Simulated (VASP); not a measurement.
# Rb3Na (Pm-3m) in VASP: single point with PBEsol

Aim: the single point of Rb3Na with PBEsol.

Everything below comes from runs of VASP 6.6.1. Logs are shortened: lines on timing, memory, paths and dates and some standing lists are left out, and cuts for length are marked.

### Step 1. The cell of the first run

Symmetry: Pm-3m, No. 221, cubic system. The conventional cell has a = 6.761 Å, b = 6.761 Å, c = 6.761 Å, α = 90.00°, β = 90.00°, γ = 90.00°.

### Step 2. Single point, PBEsol

Contents of INCAR:

```
SYSTEM = Rb3Na
PREC = Accurate
ENCUT = 520
EDIFF = 1E-7
ISMEAR = 0
SIGMA = 0.1
LREAL = .FALSE.
LASPH = .TRUE.
NELM = 100
ALGO = Normal
ISIF = 2
LWAVE = .FALSE.
LCHARG = .FALSE.
GGA = PS
NBANDS = 25
```

Contents of KPOINTS:

```
Automatic mesh
0
G
  6 6 6
  0 0 0
```

Contents of POSCAR:

```
Rb3Na
1.0
    6.7605978500      0.0000000000      0.0000000000
    0.0000000000      6.7605978500      0.0000000000
    0.0000000000      0.0000000000      6.7605978500
Rb Na
3 1
Direct
    0.0000000000      0.5000000000      0.5000000000
    0.5000000000      0.0000000000      0.5000000000
    0.5000000000      0.5000000000      0.0000000000
    0.0000000000      0.0000000000      0.0000000000
```

Potentials or basis: VASP PAW PBE potentials, release 64 (Rb_sv, Na_pv).

Started as:

```bash
> cat potpaw_PBE.64/Rb_sv/POTCAR potpaw_PBE.64/Na_pv/POTCAR > POTCAR
> mpirun -np 1 vasp_std > vasp.out
```

OUTCAR:

```text
SYSTEM = Rb3Na
   PREC = Accurate
   ENCUT = 520
   EDIFF = 1E-7
   ISMEAR = 0
   LREAL = .FALSE.
   LASPH = .TRUE.
   NELM = 100
   ISIF = 2
   GGA = PS

 ion  position               nearest neighbor table
   1  0.000  0.500  0.500-   2 4.78   3 4.78   3 4.78   2 4.78   2 4.78   3 4.78   3 4.78   2 4.78

   2  0.500  0.000  0.500-   1 4.78   3 4.78   3 4.78   1 4.78   3 4.78   3 4.78   1 4.78   1 4.78

   3  0.500  0.500  0.000-   1 4.78   2 4.78   1 4.78   2 4.78   2 4.78   2 4.78   1 4.78   1 4.78

   4  0.000  0.000  0.000-

  LATTYP: Found a simple cubic cell.
 ALAT       =     6.7605978500

  Lattice vectors:

 A1 = (   6.7605978500,   0.0000000000,   0.0000000000)
 A2 = (   0.0000000000,   6.7605978500,   0.0000000000)
 A3 = (   0.0000000000,   0.0000000000,   6.7605978500)

Analysis of symmetry for initial positions (statically):
=====================================================================
 Subroutine PRICEL returns:
 Original cell was already a primitive cell.

 Routine SETGRP: Setting up the symmetry group for a
 simple cubic supercell.

 Subroutine GETGRP returns: Found 48 space group operations
 (whereof 48 operations were pure point group operations)
 out of a pool of 48 trial point group operations.

The static configuration has the point symmetry O_h .

Analysis of symmetry for dynamics (positions and initial velocities):
=====================================================================
 Subroutine PRICEL returns:
 Original cell was already a primitive cell.

 Routine SETGRP: Setting up the symmetry group for a
 simple cubic supercell.

 Subroutine GETGRP returns: Found 48 space group operations
 (whereof 48 operations were pure point group operations)
 out of a pool of 48 trial point group operations.

The dynamic configuration has the point symmetry O_h .

 Subroutine INISYM returns: Found 48 space group operations
 (whereof 48 operations are pure point group operations),
 and found     1 'primitive' translations

----------------------------------------------------------------------------------------

                                     Primitive cell

  volume of cell :     308.9977

  direct lattice vectors                    reciprocal lattice vectors
     6.760597850  0.000000000  0.000000000     0.147915912  0.000000000  0.000000000
     0.000000000  6.760597850  0.000000000     0.000000000  0.147915912  0.000000000
     0.000000000  0.000000000  6.760597850     0.000000000  0.000000000  0.147915912

  length of vectors
     6.760597850  6.760597850  6.760597850     0.147915912  0.147915912  0.147915912

  position of ions in fractional coordinates (direct lattice)
     0.000000000  0.500000000  0.500000000
     0.500000000  0.000000000  0.500000000
     0.500000000  0.500000000  0.000000000
     0.000000000  0.000000000  0.000000000

  ion indices of the primitive-cell ions
   primitive index   ion index
                 1           1
                 2           2
                 3           3
                 4           4

----------------------------------------------------------------------------------------

 KPOINTS: Automatic mesh

Automatic generation of k-mesh.
 Grid dimensions read from file:
 generate k-points for:    6    6    6

 Generating k-lattice:

  Cartesian coordinates                     Fractional coordinates (reciprocal lattice)
     0.024652652  0.000000000  0.000000000     0.166666667  0.000000000  0.000000000
     0.000000000  0.024652652  0.000000000     0.000000000  0.166666667  0.000000000
     0.000000000  0.000000000  0.024652652     0.000000000  0.000000000  0.166666667

  Length of vectors
     0.024652652  0.024652652  0.024652652

  Shift w.r.t. Gamma in fractional coordinates (k-lattice)
     0.000000000  0.000000000  0.000000000

 Subroutine IBZKPT returns following result:
 ===========================================

 Found     20 irreducible k-points:

 Following reciprocal coordinates:
            Coordinates               Weight
  0.000000  0.000000  0.000000      1.000000
  0.166667  0.000000  0.000000      6.000000
  0.333333  0.000000  0.000000      6.000000
  0.500000  0.000000  0.000000      3.000000
  0.166667  0.166667  0.000000     12.000000
  0.333333  0.166667  0.000000     24.000000
[... 12 lines left out ...]
  0.500000  0.500000  0.333333      6.000000
  0.500000  0.500000  0.500000      1.000000
   k-points           NKPTS =     20   k-points in BZ     NKDIM =     20   number of bands    NBANDS=     25
   number of dos      NEDOS =    301   number of ions     NIONS =      4
   total plane-waves  NPLWV = 125000
   dimension x,y,z NGX =    50 NGY =   50 NGZ =   50
   dimension x,y,z NGXF=   100 NGYF=  100 NGZF=  100
   ions per type =               3   1
   NGX,Y,Z   is equivalent  to a cutoff of  12.30, 12.30, 12.30 a.u.
   NGXF,Y,Z  is equivalent  to a cutoff of  24.59, 24.59, 24.59 a.u.
 SYSTEM =  Rb3Na
   PREC   = accura    normal or accurate (medium, high low for compatibility)
   ISTART =      0    job   : 0-new  1-cont  2-samecut
   ICHARG =      2    charge: 1-file 2-atom 10-const
   ISPIN  =      1    spin polarized calculation?
   LNONCOLLINEAR =      F non collinear calculations
   LSORBIT =      F    spin-orbit coupling
   LASPH  =      T    aspherical Exc in radial PAW
   ENCUT  =  520.0 eV  38.22 Ry    6.18 a.u.  12.57 12.57 12.57*2*pi/ulx,y,z
   NELM   =    100;   NELMIN=  2; NELMDL= -5     # of ELM steps
   EDIFF  = 0.1E-06   stopping-criterion for ELM
   LREAL  =      F    real-space projection
   EDIFFG = 0.1E-05   stopping-criterion for IOM
   NSW    =      0    number of steps for IOM
   IBRION =     -1    ionic relax: 0-MD 1-quasi-New 2-CG
   NFREE  =      0    steps in history (QN), initial steepest desc. (CG)
   ISIF   =      2    stress and relaxation
   ISYM   =      2    0-nonsym 1-usesym 2-fastsym
   POTIM  = 0.5000    time-step for ionic-motion
   TEBEG  =    0.0;   TEEND  =   0.0 temperature during run
   PSTRESS=    0.0 pullay stress
   NELECT =      34.0000    total number of electrons
   NUPDOWN=      -1.0000    fix difference up-down
   EMIN   =  10.00;   EMAX   =-10.00  energy-range for DOS
   EFERMI =   0.00;   METHOD = LEGACY
   ISMEAR =     0;   SIGMA  =   0.10  broadening in eV -4-tet -1-fermi 0-gaus
   EFERMI_NEDOS =   21; number of points for ismear=-14 and -15
   IALGO  =     38    algorithm
   IMIX   =      4    mixing-type and parameters
     AMIX     =   0.40;   BMIX     =  1.00
     AMIX_MAG =   1.60;   BMIX_MAG =  1.00
  volume/ion in A,a.u.               =      77.25       521.30
  Fermi-wavevector in a.u.,A,eV,Ry     =   0.784481  1.482455  8.373178  0.615411
  Thomas-Fermi vector in A             =   1.888623
   LORBIT       =      0    0 simple, 1 ext, 2 COOP (PROOUT), +10 PAW based schemes
   GGA     = PS    functional components
   LHFCALC =     F    Hartree Fock is set to
   AEXX    =    0.0000 exact exchange contribution
   IVDW    =     0    specifies the selected vdW correction
   LEPSILON=     F    determine dielectric tensor
   LRPA    =     F    only Hartree local field effects (RPA)
 non-spin polarized calculation
 Gauss-broadening in eV      SIGMA  =   0.10
  energy-cutoff  :      520.00
  volume of cell :      309.00
 maximum number of plane-waves:      8385
   NGX = 25   NGY = 25   NGZ = 25

 number of electron      33.9999983 magnetization

 Free energy of the ion-electron system (eV)
  ---------------------------------------------------
  ext. energy  EPLUGINS =         0.00000000
  ---------------------------------------------------
  free energy    TOTEN  =        -4.35654191 eV

  energy without entropy =       -4.34232312  energy(sigma->0) =       -4.34943252

 E-fermi :  -0.0569     XC(G=0):  -5.6735

 val. band max:       -0.0852618900   @ k =   0.3333   0.3333   0.3333
 cond. band min:      -0.0379509221   @ k =   0.3333   0.3333   0.1667
 fundamental gap:      0.0473109679
 Fermi energy:        -0.0569491963

 k-point     1 :       0.0000    0.0000    0.0000
  band No.  band energies     occupation
      1     -28.8432      2.00000
      2     -28.8349      2.00000
      3     -28.8349      2.00000
      4     -25.1744      2.00000
      5     -25.1744      2.00000
      6     -25.1744      2.00000
[... 17 lines left out ...]
     24       2.1481      0.00000
     25       2.1481      0.00000

 k-point     2 :       0.1667    0.0000    0.0000
  band No.  band energies     occupation
      1     -28.8427      2.00000
      2     -28.8354      2.00000
      3     -28.8349      2.00000
      4     -25.1744      2.00000
      5     -25.1744      2.00000
      6     -25.1744      2.00000
[... 17 lines left out ...]
     24       2.1115      0.00000
     25       2.2161      0.00000

 k-point     3 :       0.3333    0.0000    0.0000
  band No.  band energies     occupation
      1     -28.8415      2.00000
      2     -28.8367      2.00000
      3     -28.8349      2.00000
      4     -25.1744      2.00000
      5     -25.1744      2.00000
      6     -25.1744      2.00000
[... 17 lines left out ...]
     24       2.3974      0.00000
     25       2.6937      0.00000

 k-point     4 :       0.5000    0.0000    0.0000
  band No.  band energies     occupation
      1     -28.8404      2.00000
      2     -28.8377      2.00000
      3     -28.8349      2.00000
      4     -25.1744      2.00000
      5     -25.1744      2.00000
      6     -25.1744      2.00000
[... 17 lines left out ...]
     24       2.3064      0.00000
     25       2.5407      0.00000
[... 365 lines left out ...]
 k-point    18 :       0.5000    0.3333    0.3333
  band No.  band energies     occupation
      1     -28.8384      2.00000
      2     -28.8377      2.00000
      3     -28.8370      2.00000
      4     -25.1744      2.00000
      5     -25.1744      2.00000
      6     -25.1744      2.00000
[... 17 lines left out ...]
     24       3.2333      0.00000
     25       3.2470      0.00000

 k-point    19 :       0.5000    0.5000    0.3333
  band No.  band energies     occupation
      1     -28.8377      2.00000
      2     -28.8377      2.00000
      3     -28.8377      2.00000
      4     -25.1744      2.00000
      5     -25.1744      2.00000
      6     -25.1744      2.00000
[... 17 lines left out ...]
     24       3.4513      0.00000
     25       3.4516      0.00000

 k-point    20 :       0.5000    0.5000    0.5000
  band No.  band energies     occupation
      1     -28.8377      2.00000
      2     -28.8377      2.00000
      3     -28.8377      2.00000
      4     -25.1744      2.00000
      5     -25.1744      2.00000
      6     -25.1744      2.00000
[... 17 lines left out ...]
     24       3.6093      0.00000
     25       3.6095      0.00000

------------------------ aborting loop because EDIFF is reached ----------------------------------------

  FORCE on cell =-STRESS in cart. coord.  units (eV):
  Direction    XX          YY          ZZ          XY          YZ          ZX
  --------------------------------------------------------------------------------------
  -------------------------------------------------------------------------------------
  Total       -0.4163484     -0.4163484     -0.4163484     -0.0000000     -0.0000000      0.0000000
  in kB       -2.1587989     -2.1587989     -2.1587989     -0.0000000     -0.0000000      0.0000000
  external PRESSURE =      -2.1587989 kB  Pullay stress =       0.0000000 kB

 VOLUME and BASIS-vectors are now :
 -----------------------------------------------------------------------------
  energy-cutoff  :      520.00
  volume of cell :      309.00
      direct lattice vectors                 reciprocal lattice vectors
     6.760597850  0.000000000  0.000000000     0.147915912  0.000000000  0.000000000
     0.000000000  6.760597850  0.000000000     0.000000000  0.147915912  0.000000000
     0.000000000  0.000000000  6.760597850     0.000000000  0.000000000  0.147915912

 POSITION                                       TOTAL-FORCE (eV/Angst)
 -----------------------------------------------------------------------------------
      0.00000      3.38030      3.38030         0.000000      0.000000      0.000000
      3.38030      0.00000      3.38030         0.000000      0.000000      0.000000
      3.38030      3.38030      0.00000         0.000000      0.000000      0.000000
      0.00000      0.00000      0.00000         0.000000      0.000000      0.000000
 -----------------------------------------------------------------------------------
    total drift:                                0.000000     -0.000000      0.000000

  FREE ENERGIE OF THE ION-ELECTRON SYSTEM (eV)
  ---------------------------------------------------
  free  energy   TOTEN  =        -4.3565419131 eV

  energy  without entropy=       -4.3423231190  energy(sigma->0) =       -4.34943252
```

Wall time 94 s (1 thread of Intel Xeon Platinum 8559C (Emerald Rapids), shared host); peak memory 0.38 GiB.

Results:

```yaml
Free_energy: -4.3565 eV
Pressure: -0.2 GPa
Band_gap_on_the_k_mesh: zero (bands 17 and 18 overlap by 0.70 eV)
```

Levels at points of the mesh, in eV from the Fermi level:
| k point | band 13 | band 14 | band 15 | band 16 | band 17 | band 18 | band 19 | band 20 | band 21 | band 22 |
| --- | --- | --- | --- | --- | --- | --- | --- | --- | --- | --- |
| (0.00, 0.00, 0.00) | -12.83 | -12.83 | -12.83 | -2.13 | 0.35 | 1.09 | 1.09 | 1.49 | 1.49 | 1.49 |
| (0.50, 0.00, 0.00) | -12.86 | -12.84 | -12.84 | -1.21 | -1.14 | 1.09 | 1.47 | 1.47 | 1.78 | 2.07 |
| (0.50, 0.50, 0.00) | -12.87 | -12.84 | -12.82 | -0.55 | -0.28 | -0.28 | -0.12 | 1.64 | 2.08 | 2.37 |
| (0.50, 0.50, 0.50) | -12.82 | -12.82 | -12.82 | -0.32 | 0.42 | 0.42 | 0.42 | 0.68 | 0.68 | 0.68 |

Caveat: the PAW data sets were made with another functional, which shifts forces and pressure a little.

The gap in the log of VASP goes by the Fermi energy; the results here count the filled bands.